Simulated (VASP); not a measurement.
# Si (Cmce) in VASP: single point with PBE

Aim: the single point of Si with PBE.

Program: VASP 6.6.1. These are calculated values, not measurements. Logs are shortened: lines on timing, memory, paths and dates and some standing lists are left out, and cuts for length are marked.

## (1) The cell of the first run

It takes space group Cmce (No. 64, orthorhombic). Conventional cell: a = 3.868 Å, b = 23.205 Å, c = 5.470 Å, α = 90.00°, β = 90.00°, γ = 90.00°. Si (site symmetry m) has 4 Si at 2.37 Å within 3.1 Å. Si (site symmetry m) has 4 Si at 2.37 Å within 3.1 Å. Within 3.1 Å of Si (site symmetry m) lie 5 Si at 2.37 to 3.06 Å.

## (2) Single point, PBE (the part above a cut slid along it)

The input, INCAR:

```
SYSTEM = Si
  PREC = Accurate
  ENCUT = 520
  EDIFF = 1E-7
  ISMEAR = 0
  SIGMA = 0.05
  LREAL = .False.
  LASPH = .True.
  NELM = 100
  ALGO = Normal
  ISIF = 2
  LWAVE = .False.
  LCHARG = .True.
  GGA = PE
  LELF = .True.
  LVHAR = .True.
  NBANDS = 36
  ISYM = 0
```

The input, KPOINTS:

```
regular mesh
0
Gamma
  5 7 3
  0 0 0
```

The input, POSCAR:

```
Si
1.0
    5.4695214896      0.0000000000      0.0000000000
    0.0000000000      2.7347607448     -2.7347607448
    0.0000000000      9.5716626069      6.8369018621
Si
12
Direct
    0.5000000000     -0.1249916667      0.2499833333
    0.0000000000      0.2916750000      0.4166500000
    0.5000000000     -0.2916583333      0.5833166667
    0.0000000000      0.1250083333      0.7499833333
    0.5000000000     -0.4583250000      0.9166500000
    0.0000000000      0.4583416667      0.0833166667
    0.7500000000     -0.2083250000      0.4166500000
    0.2500000000      0.2083416667      0.5833166667
    0.7500000000     -0.3749916667      0.7499833333
    0.2500000000      0.0416750000      0.9166500000
    0.7500000000     -0.0416583333      0.0833166667
    0.2500000000      0.3750083333      0.2499833333
```

Potentials or basis: VASP PAW PBE potentials, release 64 (Si).

On the command line:

```
> cat potpaw_PBE.64/Si/POTCAR > POTCAR
> mpirun -np 1 vasp_std > vasp.out
```

OUTCAR:

```text
SYSTEM = Si
   PREC = Accurate
   ENCUT = 520
   EDIFF = 1E-7
   ISMEAR = 0
   LREAL = .False.
   LASPH = .True.
   NELM = 100
   ISIF = 2
   GGA = PE
   ISYM = 0

 ion  position               nearest neighbor table
   1  0.500  0.875  0.250-  11 2.37  12 2.37  12 2.37   7 2.37
   2  0.000  0.292  0.417-   7 2.37   7 2.37  12 2.37   8 2.37
   3  0.500  0.708  0.583-   9 2.37   8 2.37   8 2.37   7 2.37
   4  0.000  0.125  0.750-   8 2.37   9 2.37   9 2.37  10 2.37
   5  0.500  0.542  0.917-  10 2.37  10 2.37   9 2.37  11 3.06  11 3.06
   6  0.000  0.458  0.083-  12 2.37  11 2.37  11 2.37  10 3.06  10 3.06
   7  0.750  0.792  0.417-   2 2.37   2 2.37   1 2.37   3 2.37
   8  0.250  0.208  0.583-   4 2.37   3 2.37   3 2.37   2 2.37
   9  0.750  0.625  0.750-   3 2.37   4 2.37   4 2.37   5 2.37
  10  0.250  0.042  0.917-   5 2.37   5 2.37   4 2.37   6 3.06   6 3.06
  11  0.750  0.958  0.083-   1 2.37   6 2.37   6 2.37   5 3.06   5 3.06
  12  0.250  0.375  0.250-   6 2.37   1 2.37   1 2.37   2 2.37

IMPORTANT INFORMATION: All symmetrisations will be switched off!
NOSYMM: (Re-)initialisation of all symmetry stuff for point group C_1.

----------------------------------------------------------------------------------------

                                     Primitive cell

  volume of cell :     245.4366

  direct lattice vectors                    reciprocal lattice vectors
     5.469521490  0.000000000  0.000000000     0.182831350  0.000000000  0.000000000
     0.000000000  2.734760745 -2.734760745     0.000000000  0.152359459 -0.213303242
     0.000000000  9.571662607  6.836901862     0.000000000  0.060943783  0.060943783

  length of vectors
     5.469521490  3.867535735 11.762650727     0.182831350  0.262129124  0.086187525

  position of ions in fractional coordinates (direct lattice)
     0.500000000  0.875008333  0.249983333
     0.000000000  0.291675000  0.416650000
     0.500000000  0.708341667  0.583316667
     0.000000000  0.125008333  0.749983333
     0.500000000  0.541675000  0.916650000
     0.000000000  0.458341667  0.083316667
     0.750000000  0.791675000  0.416650000
     0.250000000  0.208341667  0.583316667
     0.750000000  0.625008333  0.749983333
     0.250000000  0.041675000  0.916650000
     0.750000000  0.958341667  0.083316667
     0.250000000  0.375008333  0.249983333

  ion indices of the primitive-cell ions
   primitive index   ion index
                 1           1
                 2           2
                 3           3
                 4           4
                 5           5
                 6           6
                 7           7
                 8           8
                 9           9
                10          10
                11          11
                12          12

----------------------------------------------------------------------------------------

 KPOINTS: regular mesh

Automatic generation of k-mesh.
 Grid dimensions read from file:
 generate k-points for:    5    7    3

 Generating k-lattice:

  Cartesian coordinates                     Fractional coordinates (reciprocal lattice)
     0.036566270  0.000000000  0.000000000     0.200000000  0.000000000  0.000000000
     0.000000000  0.021765637 -0.030471892     0.000000000  0.142857143  0.000000000
     0.000000000  0.020314594  0.020314594     0.000000000  0.000000000  0.333333333

  Length of vectors
     0.036566270  0.037447018  0.028729175

  Shift w.r.t. Gamma in fractional coordinates (k-lattice)
     0.000000000  0.000000000  0.000000000

 -----------------------------------------------------------------------------
|                                                                             |
|           W    W    AA    RRRRR   N    N  II  N    N   GGGG   !!!           |
|           W    W   A  A   R    R  NN   N  II  NN   N  G    G  !!!           |
|           W    W  A    A  R    R  N N  N  II  N N  N  G       !!!           |
|           W WW W  AAAAAA  RRRRR   N  N N  II  N  N N  G  GGG   !            |
|           WW  WW  A    A  R   R   N   NN  II  N   NN  G    G                |
|           W    W  A    A  R    R  N    N  II  N    N   GGGG   !!!           |
|                                                                             |
|     Your reciprocal lattice and k-lattice belong to different lattice       |
|     classes:                                                                |
|                                                                             |
|        The reciprocal lattice is base centered orthorhombic,                |
|        whereas your k-lattice is simple monoclinic.                         |
|                                                                             |
|     Results are often still useful ...                                      |
|                                                                             |
 -----------------------------------------------------------------------------

 WARNING: IBZKPT: internal override: KBLOWUP is changed to .FALSE.
      ... skipping the blow-up phase ...

 Subroutine IBZKPT returns following result:
 ===========================================

 Found     53 irreducible k-points:

 Following reciprocal coordinates:
            Coordinates               Weight
  0.000000  0.000000  0.000000      1.000000
  0.200000  0.000000  0.000000      2.000000
  0.400000  0.000000  0.000000      2.000000
  0.000000  0.142857  0.000000      2.000000
  0.200000  0.142857  0.000000      2.000000
  0.400000  0.142857  0.000000      2.000000
[... 16 lines left out ...]
 -0.200000  0.000000  0.333333      2.000000
  0.000000  0.142857  0.333333      2.000000
 [... further k-points ...]
   k-points           NKPTS =     53   k-points in BZ     NKDIM =     53   number of bands    NBANDS=     36
   number of dos      NEDOS =    301   number of ions     NIONS =     12
   total plane-waves  NPLWV = 113400
   dimension x,y,z NGX =    42 NGY =   30 NGZ =   90
   dimension x,y,z NGXF=    84 NGYF=   60 NGZF=  180
   ions per type =              12
   NGX,Y,Z   is equivalent  to a cutoff of  12.77, 12.90, 12.72 a.u.
   NGXF,Y,Z  is equivalent  to a cutoff of  25.53, 25.79, 25.44 a.u.
 SYSTEM =  Si
   PREC   = accura    normal or accurate (medium, high low for compatibility)
   ISTART =      0    job   : 0-new  1-cont  2-samecut
   ICHARG =      2    charge: 1-file 2-atom 10-const
   ISPIN  =      1    spin polarized calculation?
   LNONCOLLINEAR =      F non collinear calculations
   LSORBIT =      F    spin-orbit coupling
   LASPH  =      T    aspherical Exc in radial PAW
   ENCUT  =  520.0 eV  38.22 Ry    6.18 a.u.  10.17  7.19 21.87*2*pi/ulx,y,z
   NELM   =    100;   NELMIN=  2; NELMDL= -5     # of ELM steps
   EDIFF  = 0.1E-06   stopping-criterion for ELM
   LREAL  =      F    real-space projection
   EDIFFG = 0.1E-05   stopping-criterion for IOM
   NSW    =      0    number of steps for IOM
   IBRION =     -1    ionic relax: 0-MD 1-quasi-New 2-CG
   NFREE  =      0    steps in history (QN), initial steepest desc. (CG)
   ISIF   =      2    stress and relaxation
   ISYM   =      0    0-nonsym 1-usesym 2-fastsym
   POTIM  = 0.5000    time-step for ionic-motion
   TEBEG  =    0.0;   TEEND  =   0.0 temperature during run
   PSTRESS=    0.0 pullay stress
   NELECT =      48.0000    total number of electrons
   NUPDOWN=      -1.0000    fix difference up-down
   EMIN   =  10.00;   EMAX   =-10.00  energy-range for DOS
   EFERMI =   0.00;   METHOD = LEGACY
   ISMEAR =     0;   SIGMA  =   0.05  broadening in eV -4-tet -1-fermi 0-gaus
   EFERMI_NEDOS =   21; number of points for ismear=-14 and -15
   IALGO  =     38    algorithm
   IMIX   =      4    mixing-type and parameters
     AMIX     =   0.40;   BMIX     =  1.00
     AMIX_MAG =   1.60;   BMIX_MAG =  1.00
  volume/ion in A,a.u.               =      20.45       138.02
  Fermi-wavevector in a.u.,A,eV,Ry     =   0.950259  1.795730 12.285964  0.902993
  Thomas-Fermi vector in A             =   2.078619
   LORBIT       =      0    0 simple, 1 ext, 2 COOP (PROOUT), +10 PAW based schemes
   GGA     = PE    functional components
   LHFCALC =     F    Hartree Fock is set to
   AEXX    =    0.0000 exact exchange contribution
   IVDW    =     0    specifies the selected vdW correction
   LEPSILON=     F    determine dielectric tensor
   LRPA    =     F    only Hartree local field effects (RPA)
 non-spin polarized calculation
 Gauss-broadening in eV      SIGMA  =   0.05
  energy-cutoff  :      520.00
  volume of cell :      245.44
 maximum number of plane-waves:      6637
 NGX is ok and might be reduce to    42
   NGX = 21   NGY = 15   NGZ = 43

 number of electron      47.9999994 magnetization

 Free energy of the ion-electron system (eV)
  ---------------------------------------------------
  ext. energy  EPLUGINS =         0.00000000
  ---------------------------------------------------
  free energy    TOTEN  =       -62.41783866 eV

  energy without entropy =      -62.41218219  energy(sigma->0) =      -62.41501043

 E-fermi :   5.5026     XC(G=0):  -9.4027

 val. band max:        5.4936197278   @ k =  -0.2000   0.1429   0.0000
 cond. band min:       5.5130990351   @ k =  -0.2000   0.0000   0.3333
 fundamental gap:      0.0194793073
 Fermi energy:         5.5026077320

 k-point     1 :       0.0000    0.0000    0.0000
  band No.  band energies     occupation
      1      -6.1820      2.00000
      2      -5.2819      2.00000
      3      -5.2159      2.00000
      4      -3.0873      2.00000
      5      -2.9668      2.00000
      6      -2.1777      2.00000
[... 28 lines left out ...]
     35       8.6279      0.00000
     36       8.8675      0.00000

 k-point     2 :       0.2000    0.0000    0.0000
  band No.  band energies     occupation
      1      -6.0093      2.00000
      2      -5.1292      2.00000
      3      -5.0627      2.00000
      4      -3.5165      2.00000
      5      -3.3254      2.00000
      6      -3.3015      2.00000
[... 28 lines left out ...]
     35       8.9519      0.00000
     36       9.3214      0.00000

 k-point     3 :       0.4000    0.0000    0.0000
  band No.  band energies     occupation
      1      -5.4955      2.00000
      2      -4.6953      2.00000
      3      -4.6441      2.00000
      4      -4.6216      2.00000
      5      -4.0145      2.00000
      6      -3.9691      2.00000
[... 28 lines left out ...]
     35       9.0332      0.00000
     36       9.0345      0.00000
[... 742 lines left out ...]
 k-point    23 :      -0.2000    0.0000    0.3333
  band No.  band energies     occupation
      1      -5.9133      2.00000
      2      -5.5799      2.00000
      3      -4.4600      2.00000
      4      -3.7791      2.00000
      5      -3.4586      2.00000
      6      -3.2697      2.00000
[... 28 lines left out ...]
     35       8.9994      0.00000
     36       9.1755      0.00000

 k-point    24 :       0.0000    0.1429    0.3333
  band No.  band energies     occupation
      1      -5.9432      2.00000
      2      -5.4787      2.00000
      3      -4.5544      2.00000
      4      -3.4431      2.00000
      5      -2.3784      2.00000
      6      -2.0731      2.00000
[... 28 lines left out ...]
     35       9.4958      0.00000
     36       9.5242      0.00000

 [... further k-points ...]

------------------------ aborting loop because EDIFF is reached ----------------------------------------

  FORCE on cell =-STRESS in cart. coord.  units (eV):
  Direction    XX          YY          ZZ          XY          YZ          ZX
  --------------------------------------------------------------------------------------
  -------------------------------------------------------------------------------------
  Total        2.5807933     -4.1802873     -4.5696389      0.0000000      0.8420786     -0.0000001
  in kB       16.8470768    -27.2883611    -29.8299967      0.0000003      5.4969774     -0.0000008
  external PRESSURE =     -13.4237603 kB  Pullay stress =       0.0000000 kB

 VOLUME and BASIS-vectors are now :
 -----------------------------------------------------------------------------
  energy-cutoff  :      520.00
  volume of cell :      245.44
      direct lattice vectors                 reciprocal lattice vectors
     5.469521490  0.000000000  0.000000000     0.182831350  0.000000000  0.000000000
     0.000000000  2.734760745 -2.734760745     0.000000000  0.152359459 -0.213303242
     0.000000000  9.571662607  6.836901862     0.000000000  0.060943783  0.060943783

 POSITION                                       TOTAL-FORCE (eV/Angst)
 -----------------------------------------------------------------------------------
      2.73476      4.78569     -0.68383        -0.196312     -0.034936     -0.044678
      0.00000      4.78569      2.05093        -0.076767     -0.015764     -0.019039
      2.73476      7.52046      2.05093        -0.076767      0.015764      0.019039
      0.00000      7.52046      4.78569        -0.196312      0.034936      0.044678
      2.73476     10.25522      4.78569         0.486612      0.321034      0.353114
      0.00000      2.05093     -0.68383         0.486612     -0.321034     -0.353114
      4.10214      6.15307      0.68355         0.076767     -0.015764     -0.019039
      1.36738      6.15307      3.41831         0.076767      0.015764      0.019039
      4.10214      8.88784      3.41831         0.196312      0.034936      0.044678
      1.36738      8.88784      6.15307        -0.486612      0.321034      0.353114
      4.10214      3.41831     -2.05121        -0.486612     -0.321034     -0.353114
      1.36738      3.41831      0.68355         0.196312     -0.034936     -0.044678
 -----------------------------------------------------------------------------------
    total drift:                               -0.000000     -0.000002     -0.000004

  FREE ENERGIE OF THE ION-ELECTRON SYSTEM (eV)
  ---------------------------------------------------
  free  energy   TOTEN  =       -62.4178386626 eV

  energy  without entropy=      -62.4121821946  energy(sigma->0) =      -62.41501043
```

It took 4.9 min on 1 thread of Intel Xeon 6975P-C (Granite Rapids), shared host; peak memory 0.5 GiB.

What came out:

```yaml
Free_energy: -62.4178 eV
Pressure: -1.3 GPa
Largest_force: 0.682 eV/Å
Band_gap_on_the_k_mesh: zero (bands 24 and 25 overlap by 1.21 eV)
```

Forces on the atoms (eV/Å):
```
Si  -0.196 -0.035 -0.045
Si  -0.077 -0.016 -0.019
Si  -0.077  0.016  0.019
Si  -0.196  0.035  0.045
Si   0.487  0.321  0.353
Si   0.487 -0.321 -0.353
Si   0.077 -0.016 -0.019
Si   0.077  0.016  0.019
Si   0.196  0.035  0.045
Si  -0.487  0.321  0.353
Si  -0.487 -0.321 -0.353
Si   0.196 -0.035 -0.045
```

Levels at points of the mesh, in eV from the Fermi level:
| k point | band 21 | band 22 | band 23 | band 24 | band 25 | band 26 | band 27 | band 28 |
| --- | --- | --- | --- | --- | --- | --- | --- | --- |
| (0.00, 0.00, 0.00) | -0.05 | -0.05 | 0.21 | 0.42 | 0.54 | 0.78 | 1.09 | 2.09 |

Caveat: the cell differs from its parent crystal (the part above a cut slid along it).
